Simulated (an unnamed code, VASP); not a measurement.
# KCl (Fm-3m) in two plane-wave programs

Wanted: the spread between two codes on one cell, functional and k mesh. The cell is taken from a series of runs on this material, whose earlier steps may have relaxed, scaled, displaced or heated it; both programs get it as it stands.

Program: the unnamed code. Level of theory: plane waves, with VASP 6.6.1 beside it; PBE0. Results are calculated unless marked as measured.

## Step 1: The structure

Symmetry: Fm-3m, No. 225, cubic system. The conventional cell has a = 6.243 Å, b = 6.243 Å, c = 6.243 Å, α = 90.00°, β = 90.00°, γ = 90.00°. Nearest to K lie 6 Cl at 3.12 Å. Nearest to Cl lie 6 K at 3.12 Å. Farther neighbours and most contacts between anions are not listed.

## Step 2: unnamed code: single point, PBE0

The unnamed code runs on its PAW soft_1 files.

With cell and atoms fixed, the geometry can't cause a difference; cores, projectors, grids and the points listed under the comparison can.

input.yaml reads:

```yaml
crystal:
  lattice:
    - [0.0, 3.12155801, 3.12155801]
    - [3.12155801, 0.0, 3.12155801]
    - [3.12155801, 3.12155801, 0.0]
  atoms:
    - { symbol: K, position: [0.0, 0.0, 0.0] }
    - { symbol: Cl, position: [0.5, 0.5, 0.5] }
basis:
  ecutwfc: 420.0
  ecutrho_ratio: 4
  xc_grid: 2
  fft_grid_basis: typed
  precision: f64
kpoints:
  mp_grid: { grid: [4, 4, 4] }
  band_path: { path: [VBM, CBM], npoints: 1 }
hamiltonian:
  xc: pbe0
  pseudopotentials:
    kind: paw
    paw: { folder: soft_1, Cl: "soft_1/Cl.paw", K: "soft_1/K.paw" }
scf:
  max_iter: 80
  occupations: { method: fermi_dirac, width: 0.01 }
output:
  forces: true
checkpoint:
  write: "../host.hyb.run"
  compress: false
  write_wavefunctions: true
  write_every: 100000
```

Command:

```
dft run input.yaml --threads 32 --pin off --max-ram 84787MiB --backend cuda --events-out ev --progress --plain --runs-dir out --max-vram 78GiB
```

Numbers of over 12 decimals in the logs are rounded to 6 here.

The log of the run:

```text
Engine: dft, aarch64-unknown-linux-gnu
Pseudopotentials: kind: paw
Pseudopotential: K, paw, valence charge 9, recommended cutoff 420 eV (normal), soft_1/K.paw
Pseudopotential: Cl, paw, valence charge 7, recommended cutoff 420 eV (normal), soft_1/Cl.paw
Functional definition: PBE0
  parameter a = 0.25
  parameter kappa = 0.804
  parameter beta = 0.066725
  exchange = (1 - a)*pbe_x(kappa = kappa, mu = beta*pi^2/3) + a*exact_x
  correlation = pbe_c(beta = beta)
device memory: the entry about to start is reckoned to put 1.9 GiB on a device that reports 171.5 GiB free (of which the cap on the GPU budget leaves the run 78.0 GiB)
GPU FFT provider: cuFFT
GPU libraries: cuBLAS 13.8.1, cuFFT 12.4.0, cuSOLVER 12.3.2
Crystal: 2 atoms, lattice volume = 60.834 Å³
Basis set: ecut = 420 eV, 1243 PW (Γ), exchange–correlation on 60×60×60 points (8 copies of the dense FFT grid, shifted against one another)
Bands: 12, of which v1, the nominal top of the filled ones, is band 8 counted from 1 (7 counted from 0)
Symmetry: 48 space group operations
Space group: Fm-3m (ITA 225), of the structure as read, at distance tolerance 3.9e-5 Å
k-points: 8 of 64
Non-local potential: K, projectors of the file, l = 0: 3, l = 1: 2, l = 2: 2
Non-local potential: Cl, projectors of the file, l = 0: 2, l = 1: 2, l = 2: 1
PAW form: soft (Blöchl's): semilocal exchange-correlation on the pseudo side does not see the compensation charge
PAW frozen core: K, regenerated for the run's functional, and the local potential with it (the file was generated under x = pbe(κ = 0.804, μ = 0.219515), c = pbe(β = 0.066725))
PAW frozen core: Cl, regenerated for the run's functional, and the local potential with it (the file was generated under x = pbe(κ = 0.804, μ = 0.219515), c = pbe(β = 0.066725))
PAW one-centre angular grid: K, 110 points (default); XC on 64 Gauss nodes
PAW one-centre angular grid: Cl, 110 points (default); XC on 64 Gauss nodes
Initial density: superposition of atomic densities (chi_scale 0.1, normalization cell, long waves kept (reshape's long-wave potential 0.00 eV rms))
Initial wavefunctions: pseudopotential atomic-orbital guess
GPU buffer pool allocated for 27000 grid points (all kernels)
GPU transforms: local potential and band sums: pruned to the plane-wave sphere, on 30×30×30
Functional: x = pbe(κ = 0.804, μ = 0.219515), c = pbe(β = 0.066725), warm-up for x = 0.75 pbe(κ = 0.804, μ = 0.219515) + 0.25 exact, c = pbe(β = 0.066725)
SCF iter   1: F=—  HF=-2621.995538 eV  |Δ(HF+E_count)|=         —  Δρ=4.45e-2  dr2=1.91e0  Hψ=337
preconditioner: auto → none  [insulator: Δε(μ)=3.953 eV  Ē_g=15.284 eV  σ=0.010 eV  W_gap=1.00  n_scr=14 (ndim 8)  ℏωp=17.8 eV  f_vac=0.000  D(μ)=0.00/eV (n_scr^D=0)]
iter 2 solved again at ethr=8.44e-4 eV; its pass at ethr=1.20e-2 eV (dr2=1.35e-1 eV) is discarded
SCF iter   2: F=—  HF=-2621.228231 eV  |Δ(HF+E_count)|=   7.67e-1  Δρ=1.17e-2  dr2=1.35e-1  Hψ=527
SCF iter   3: F=—  HF=-2621.203621 eV  |Δ(HF+E_count)|=   2.46e-2  Δρ=4.35e-3  dr2=1.31e-2  Hψ=219
SCF iter   4: F=-2621.210786 eV  HF=-2621.209696 eV  |Δ(HF+E_count)|=   6.07e-3  Δρ=1.50e-3  dr2=1.31e-3  Hψ=267
SCF 1 stopped early in 4 iterations: F = -2621.210786 eV  dr2 = 1.31e-3
  greatest PAW one-centre occupation: 0.988 electrons in one spin orbital (limit 2), on the K atom at site 0 (counted from 0), in its partial waves of l = 0
device memory: the entry about to start is reckoned to put 2.7 GiB on a device that reports 171.9 GiB free (of which the cap on the GPU budget leaves the run 78.0 GiB)
GPU FFT provider: cuFFT
GPU libraries: cuBLAS 13.8.1, cuFFT 12.4.0, cuSOLVER 12.3.2
Initial density: handed on by an earlier stage of this run
Initial wavefunctions: those handed on with the density
GPU buffer pool allocated for 27000 grid points (all kernels)
GPU transforms: local potential and band sums: pruned to the plane-wave sphere, on 30×30×30
Functional: x = 0.75 pbe(κ = 0.804, μ = 0.219515) + 0.25 exact, c = pbe(β = 0.066725)
Exchange kernel: α = 0.2500, full range, Wigner–Seitz truncation, v(0) = 8579.4926 eV·Å³, q-mesh 4×4×4, nearest image of the exchange supercell L = 17.66 Å, pair-density grid 18×18×18, without the augmentation charges, whose exchange is taken in its separable form by FFT convolution over the k-point mesh (sized by the pseudopotential files, 25×25×25 at the most), smooth part of the exact exchange by density-matrix co
Frozen-core exchange: fock
SCF iter   1: F=—  HF=-2623.327346 eV  |Δ(HF+E_count)|=         —  Δρ=3.45e-3  dr2=6.01e-3  Hψ=386
preconditioner: auto → none  [insulator: Δε(μ)=7.284 eV  Ē_g=18.136 eV  σ=0.010 eV  W_gap=1.00  n_scr=14 (ndim 8)  ℏωp=17.8 eV  f_vac=0.068  D(μ)=0.00/eV (n_scr^D=0)]
SCF iter   2: F=—  HF=-2623.327657 eV  |Δ(HF+E_count)|=   3.10e-4  Δρ=1.41e-3  dr2=1.14e-3  Hψ=224
SCF iter   3: F=—  HF=-2623.330234 eV  |Δ(HF+E_count)|=   2.58e-3  Δρ=2.78e-4  dr2=6.53e-5  Hψ=311
SCF iter   4: F=—  HF=-2623.330227 eV  |Δ(HF+E_count)|=   7.40e-6  Δρ=6.55e-5  dr2=6.73e-6  Hψ=219
SCF iter   5: F=-2623.330269 eV  HF=-2623.330269 eV  |Δ(HF+E_count)|=   4.28e-5  Δρ=3.19e-5  dr2=6.65e-7  Hψ=288
SCF 2 stopped early in 5 iterations: F = -2623.330269 eV  dr2 = 6.65e-7
hybrid outer 1: dexx = +2.788e-3 eV, tail = 5.18e-6 eV
GPU FFT provider: cuFFT
GPU libraries: cuBLAS 13.8.1, cuFFT 12.4.0, cuSOLVER 12.3.2
GPU buffer pool allocated for 27000 grid points (all kernels)
GPU transforms: local potential and band sums: pruned to the plane-wave sphere, on 30×30×30
Exchange kernel: α = 0.2500, full range, Wigner–Seitz truncation, v(0) = 8579.4926 eV·Å³, q-mesh 4×4×4, nearest image of the exchange supercell L = 17.66 Å, pair-density grid 18×18×18, without the augmentation charges, whose exchange is taken in its separable form by FFT convolution over the k-point mesh (sized by the pseudopotential files, 25×25×25 at the most), smooth part of the exact exchange by density-matrix co
Frozen-core exchange: fock
SCF iter   1: F=—  HF=-2623.330288 eV  |Δ(HF+E_count)|=         —  Δρ=3.01e-5  dr2=1.69e-7  Hψ=282
preconditioner: auto → none  [insulator: Δε(μ)=7.326 eV  Ē_g=18.140 eV  σ=0.010 eV  W_gap=1.00  n_scr=14 (ndim 8)  ℏωp=17.8 eV  f_vac=0.084  D(μ)=0.00/eV (n_scr^D=0)]
SCF iter   2: F=-2623.330288 eV  HF=-2623.330288 eV  |Δ(HF+E_count)|=   2.16e-8  Δρ=1.21e-5  dr2=2.16e-8  Hψ=188
SCF 3 converged in 2 iterations: F = -2623.330288 eV  dr2 = 2.16e-8
  Residual-converged pass: ⟨swp⟩=3.0  Hψ=201  notcnv=0  max |occ|·‖R‖ = 6.2e-6 eV (tolerance 6.7e-6 eV)  dr2=2.17e-8  dr2_onsite=1.71e-9  max |Δocc| = 0.0e0
  greatest PAW one-centre occupation: 0.989 electrons in one spin orbital (limit 2), on the K atom at site 0 (counted from 0), in its partial waves of l = 0
hybrid outer 2: dexx = +6.268e-8 eV, tail = 4.91e-8 eV, Δε = 1.85e-3 eV (about 2.09e-4 eV left of the loop's levels)
device memory: the entry about to start is reckoned to put 0.4 GiB on a device that reports 171.5 GiB free (of which the cap on the GPU budget leaves the run 78.0 GiB)
NSCF: frozen V_eff on 16 k-points, pencils in batches of 32, up to order 56
device memory: the entry about to start is reckoned to put 0.4 GiB on a device that reports 171.8 GiB free (of which the cap on the GPU budget leaves the run 78.0 GiB)
NSCF: frozen V_eff on 14 k-points, pencils in batches of 32, up to order 56
device memory: the entry about to start is reckoned to put 0.3 GiB on a device that reports 171.5 GiB free (of which the cap on the GPU budget leaves the run 78.0 GiB)
NSCF: frozen V_eff on 3 k-points
device memory: the entry about to start is reckoned to put 0.3 GiB on a device that reports 171.5 GiB free (of which the cap on the GPU budget leaves the run 78.0 GiB)
NSCF: frozen V_eff on 2 k-points
device memory: the entry about to start is reckoned to put 0.3 GiB on a device that reports 171.5 GiB free (of which the cap on the GPU budget leaves the run 78.0 GiB)
NSCF: frozen V_eff on 2 k-points
device memory: the entry about to start is reckoned to put 0.3 GiB on a device that reports 171.5 GiB free (of which the cap on the GPU budget leaves the run 78.0 GiB)
NSCF: frozen V_eff on 2 k-points
device memory: the entry about to start is reckoned to put 0.3 GiB on a device that reports 171.5 GiB free (of which the cap on the GPU budget leaves the run 78.0 GiB)
NSCF: frozen V_eff on 2 k-points
hybrid SCF converged: 2 outer / 7 inner (+4 warm-up), last move |dexx| = 6.27e-8 eV, tail = 4.91e-8 eV
Stability not checked: this state was not tested for a lower state beside it, because the functional holds exact exchange (a hybrid, or Hartree-Fock), whose exchange loop this test does not read (fock_operator; see scf.lower_state_search)
Free energy (F): -2623.330288 eV
Frozen-core exchange: fock
Harris-Foulkes:  -2623.330288 eV  (|F-HF|=5.14e-10)
Internal energy: -2623.330288 eV  (E = F + TS)
E sigma→0 (E₀):  -2623.330288 eV
Fermi energy:    3.289364 eV
--- Per-component energies (eV) ---
  E_band       = -161.874328
  E_kinetic    = 409.109634
  E_local      = -819.957269  (includes V_loc(G=0)·N_el)
  E_nonlocal   = 43.794633
  E_hartree    = 277.154979
  E_xc         = -187.935623
  E_vxc        = -218.388334  (∫ρ·V_xc dr)
  E_exx        = -46.152915  (= α·E_x^exact, valence–valence)
  E_paw        = -1453.388891  (= ΣΔE_a)
  E_vpaw       = -38.438034  (= ΣTr[D̂ρ^β])
  E_aug_tail   = 0.000103  (compensation charges beyond the density's cutoff)
  E_ewald      = -845.716557
  E_core_change = -0.238380  (= ΣΔE_core)
  E_smearing   = -0.000000  (= −TS)
  E_closure    = -0.000003  (closes the sum)
  Σ components = -2623.330288   (vs F -2623.330288, Δ=0.00e0)
--- Forces (eV/Å), atoms counted from 1 ---
  atom   1  K     -0.00000000    -0.00000000     0.00000000
  atom   2  Cl     0.00000000     0.00000000     0.00000000
  max |Σ_I F_I| component: 3.94e-30 eV/Å
--- Band table (eV; the first three rows and the last of 8) ---
  k-point 0: bands = ["-29.5835", "-13.7014", "-11.6814", "-11.6814", "-11.6814", "-0.3794", "-0.3794", "-0.3794", "6.9471", "10.3202"]
  k-point 1: bands = ["-29.5772", "-13.7872", "-11.6852", "-11.6852", "-11.5588", "-1.0184", "-0.5682", "-0.5682", "8.2603", "10.0413"]
  k-point 2: bands = ["-29.5708", "-13.8648", "-11.6889", "-11.6889", "-11.4430", "-1.5452", "-0.7457", "-0.7457", "9.3418", "10.5996"]
  k-point 7: bands = ["-29.5670", "-13.6745", "-11.7957", "-11.7957", "-11.5943", "-0.9235", "-0.9042", "-0.9042", "9.8830", "9.8830"]
  guard bands above this table: 2 of the run's 12 bands. The solve was not asked for them (output.publish_guard_bands: true or output.eigenvalues: true publishes all)
```

Wall time 6.6 s (1 × NVIDIA GB200 (shared by up to 2 runs) with 32 threads of Arm Neoverse V2, shared host); peak memory 1.1 GiB.

## Step 3: VASP: single point, PBE0

The same cell, functional, mesh and smearing now go to VASP, with its own data sets.

Lines of VASP's logs that name or quote its potential files are left out.

The run reads the wave functions of an earlier VASP run, which isn't shown here.

INCAR reads:

```
SYSTEM = KCl
PREC = Accurate
ENCUT = 400
EDIFF = 1E-06
NELM = 100
ISMEAR = -1
SIGMA = 0.01
LREAL = .FALSE.
ALGO = Normal
LHFCALC = .TRUE.
AEXX = 0.25
GGA = PE
LASPH = .TRUE.
NBANDS = 14
PRECFOCK = Fast
LORBIT = 11
LWAVE = .FALSE.
LCHARG = .FALSE.
KPAR = 8
ISIF = 2
```

POSCAR reads:

```
KCl
1.0
    0.0000000000      3.1215580100      3.1215580100
    3.1215580100      0.0000000000      3.1215580100
    3.1215580100      3.1215580100      0.0000000000
K Cl
1 1
Direct
    0.0000000000      0.0000000000      0.0000000000
    0.5000000000      0.5000000000      0.5000000000
```

KPOINTS reads:

```
Automatic mesh
0
Gamma
4 4 4
0 0 0
```

PAW data sets: K_sv and Cl (PBE family, release 64).

Command:

```
mpirun -np 8 vasp_std
```

The log of the run:

```text
[banner, memory and clock lines left out]
running    8 mpi-ranks, on    1 nodes
 distrk:  each k-point on    1 cores,    8 groups
 distr:  one band on    1 cores,    1 groups

 POSCAR found type information on POSCAR K Cl
 POSCAR found :  2 types and       2 ions
|                                                                             |
|           W    W    AA    RRRRR   N    N  II  N    N   GGGG   !!!           |
|           W    W   A  A   R    R  NN   N  II  NN   N  G    G  !!!           |
|           W    W  A    A  R    R  N N  N  II  N N  N  G       !!!           |
|           W WW W  AAAAAA  RRRRR   N  N N  II  N  N N  G  GGG   !            |
|           WW  WW  A    A  R   R   N   NN  II  N   NN  G    G                |
|           W    W  A    A  R    R  N    N  II  N    N   GGGG   !!!           |
|                                                                             |
|     For optimal performance we recommend to set                             |
|       NCORE = 2 up to number-of-cores-per-socket                            |
|     NCORE specifies how many cores store one orbital (NPAR=cpu/NCORE).      |
|     This setting can greatly improve the performance of VASP for DFT.       |
|     The default, NCORE=1 might be grossly inefficient on modern             |
|     multi-core architectures or massively parallel machines. Do your        |
|     Unfortunately you need to use the default for GW and RPA                |
|     calculations (for HF NCORE is supported but not extensively tested      |
|     yet).                                                                   |
|                                                                             |

 LDA part: xc-table for (Slater+PW92), standard interpolation
 found WAVECAR, reading the header
 POSCAR, INCAR and KPOINTS ok, starting setup
 FFT: planning ... GRIDC
 FFT: planning ... GRID_SOFT
 FFT: planning ... GRID
 reading WAVECAR
 the WAVECAR file was read successfully
 initial charge from wavefunction
 entering main loop
       N       E                     dE             d eps       ncg     rms          rms(c)
DAV:   1    -0.838418646788E+01   -0.83842E+01   -0.11507E-01   242   0.369E+00    0.118E+00
DAV:   2    -0.838624653678E+01   -0.20601E-02   -0.61872E-03   298   0.605E-01    0.710E-01
DAV:   3    -0.838608417077E+01    0.16237E-03   -0.50439E-04   300   0.185E-01    0.404E-01
DAV:   4    -0.838604358958E+01    0.40581E-04   -0.10499E-04   318   0.847E-02    0.230E-01
DAV:   5    -0.838603717572E+01    0.64139E-05   -0.19759E-05   318   0.358E-02    0.132E-01
DAV:   6    -0.838603534327E+01    0.18325E-05   -0.39335E-06   310   0.162E-02    0.771E-02
DAV:   7    -0.838603491083E+01    0.43244E-06   -0.12325E-06   196   0.100E-02
   1 F= -.83860349E+01 E0= -.83860349E+01  d E =-.812930E-13
```

Hardware: 8 MPI ranks of Intel Xeon 6975P-C (Granite Rapids), shared host.

From OUTCAR (step 3):

```text
ion  position               nearest neighbor table
   1  0.000  0.000  0.000-   2 3.12   2 3.12   2 3.12   2 3.12   2 3.12   2 3.12
   2  0.500  0.500  0.500-   1 3.12   1 3.12   1 3.12   1 3.12   1 3.12   1 3.12

  LATTYP: Found a face centered cubic cell.
 ALAT       =     6.2431160200

 Subroutine GETGRP returns: Found 48 space group operations
 (whereof 48 operations were pure point group operations)

The static configuration has the point symmetry O_h .

 Found      8 irreducible k-points:

   k-points           NKPTS =      8   k-points in BZ     NKDIM =     64   number of bands    NBANDS=     14

   dimension x,y,z NGX =    30 NGY =   30 NGZ =   30
   dimension x,y,z NGXF=    60 NGYF=   60 NGZF=   60

   ENCUT  =  400.0 eV  29.40 Ry    5.42 a.u.   7.20  7.20  7.20*2*pi/ulx,y,z

   NELECT =      16.0000    total number of electrons

 k-points in reciprocal lattice and weights: Automatic mesh
   0.00000000  0.00000000  0.00000000       0.016
   0.25000000  0.00000000  0.00000000       0.125
   0.50000000  0.00000000  0.00000000       0.062
   0.25000000  0.25000000  0.00000000       0.094
   0.50000000  0.25000000  0.00000000       0.375
  -0.25000000  0.25000000  0.00000000       0.188
   0.50000000  0.50000000  0.00000000       0.047
  -0.25000000  0.50000000  0.25000000       0.094

  exchange ACFDT corr.  =         0.00000000  see jH, gK, PRB 81, 115126

 average (electrostatic) potential at core
       1 -30.9679       2 -89.9845

 E-fermi :  -2.8786

 k-point     1 :       0.0000    0.0000    0.0000
  band No.  band energies     occupation
    ...
      4     -14.4655      2.00000
      5     -14.4655      2.00000
      6      -3.1435      2.00000
      7      -3.1435      2.00000
      8      -3.1435      2.00000
      9       4.1941      0.00000
     10       7.5725      0.00000
     11       7.5725      0.00000
     12       7.5725      0.00000
     13       8.5959      0.00000
    ...

 k-point     2 :       0.2500    0.0000    0.0000
  band No.  band energies     occupation
    ...
      4     -14.4693      2.00000
      5     -14.3419      2.00000
      6      -3.7805      2.00000
      7      -3.3302      2.00000
      8      -3.3302      2.00000
      9       5.5046      0.00000
     10       7.2910      0.00000
     11       8.3959      0.00000
     12       8.3959      0.00000
     13       9.4705      0.00000
    ...

 k-point     3 :       0.5000    0.0000    0.0000
  band No.  band energies     occupation
    ...
      4     -14.4730      2.00000
      5     -14.2252      2.00000
      6      -4.3056      2.00000
      7      -3.5056      2.00000
      8      -3.5055      2.00000
      9       6.5902      0.00000
     10       7.8403      0.00000
     11      10.0536      0.00000
     12      10.0536      0.00000
     13      10.6286      0.00000
    ...

  Total        0.3494187      0.3494187      0.3494187     -0.0000000     -0.0000000      0.0000000
  in kB        9.2026421      9.2026421      9.2026421     -0.0000000     -0.0000000      0.0000000
  external PRESSURE =       9.2026421 kB  Pullay stress =       0.0000000 kB

  energy-cutoff  :      400.00
  volume of cell :       60.83
      direct lattice vectors                 reciprocal lattice vectors
     0.000000000  3.121558010  3.121558010    -0.160176424  0.160176424  0.160176424
     3.121558010  0.000000000  3.121558010     0.160176424 -0.160176424  0.160176424
     3.121558010  3.121558010  0.000000000     0.160176424  0.160176424 -0.160176424

 POSITION                                       TOTAL-FORCE (eV/Angst)
 -----------------------------------------------------------------------------------
      0.00000      0.00000      0.00000         0.000000      0.000000      0.000000
      3.12156      3.12156      3.12156         0.000000     -0.000000     -0.000000
 -----------------------------------------------------------------------------------
    total drift:                               -0.000000     -0.000000     -0.000000

  FREE ENERGIE OF THE ION-ELECTRON SYSTEM (eV)
  ---------------------------------------------------
  free  energy   TOTEN  =        -8.3860349108 eV

  energy  without entropy=       -8.3860349108  energy(sigma->0) =       -8.38603491

 total charge
# of ion       s       p       d       tot
------------------------------------------
    1        1.958   5.626   0.021   7.606
    2        1.581   3.594   0.000   5.175
--------------------------------------------------
tot          3.539   9.220   0.021  12.780

[... 3 further parts left out ...]
```

The k-mesh is coarse for unscreened exact exchange, which converges slowly with it.

## Step 4: Side by side

Known differences besides the potentials themselves: exact exchange at q = 0 is treated differently, which shows on coarse meshes; VASP keeps PBE cores, the unnamed code makes them for the functional; the cutoff is 420 eV in the unnamed code and 400 eV in VASP; VASP takes a coarser grid for exact exchange (PRECFOCK = Fast). Total energies have different zeros and are not compared.

Compared:

```tsv
quantity	unnamed code	VASP	difference
gap on the k mesh (eV)	7.327	7.338	-0.011
```

A gap on the mesh is an upper bound, since the band edges may lie between its points.

## Step 5: Summary of results

| Property | Result |
| --- | --- |
| difference in gap on the k mesh (single point, PBE0) | -0.011 eV |

The difference in gap on the k mesh is -0.011 eV (single point, PBE0), within the 0.08 eV picked in this series as the mark of a large difference. How closely two codes agree says nothing of how well the functional describes the real material.

[Lines on the potential files, build, host, timing and source positions are cut from VASP's logs without a mark.]

[Logs are printed without paths, hosts, clocks, repeated set-up lines and the standing remarks that a program may print on its own settings, such as how far it seeks lower states.]

[Hosts, paths, dates, database ids (printed as entryN), source tags and the programs' standing remarks are cut or masked in the printed files.]

[VASP runs that did not converge can be left out without a line of their own.]
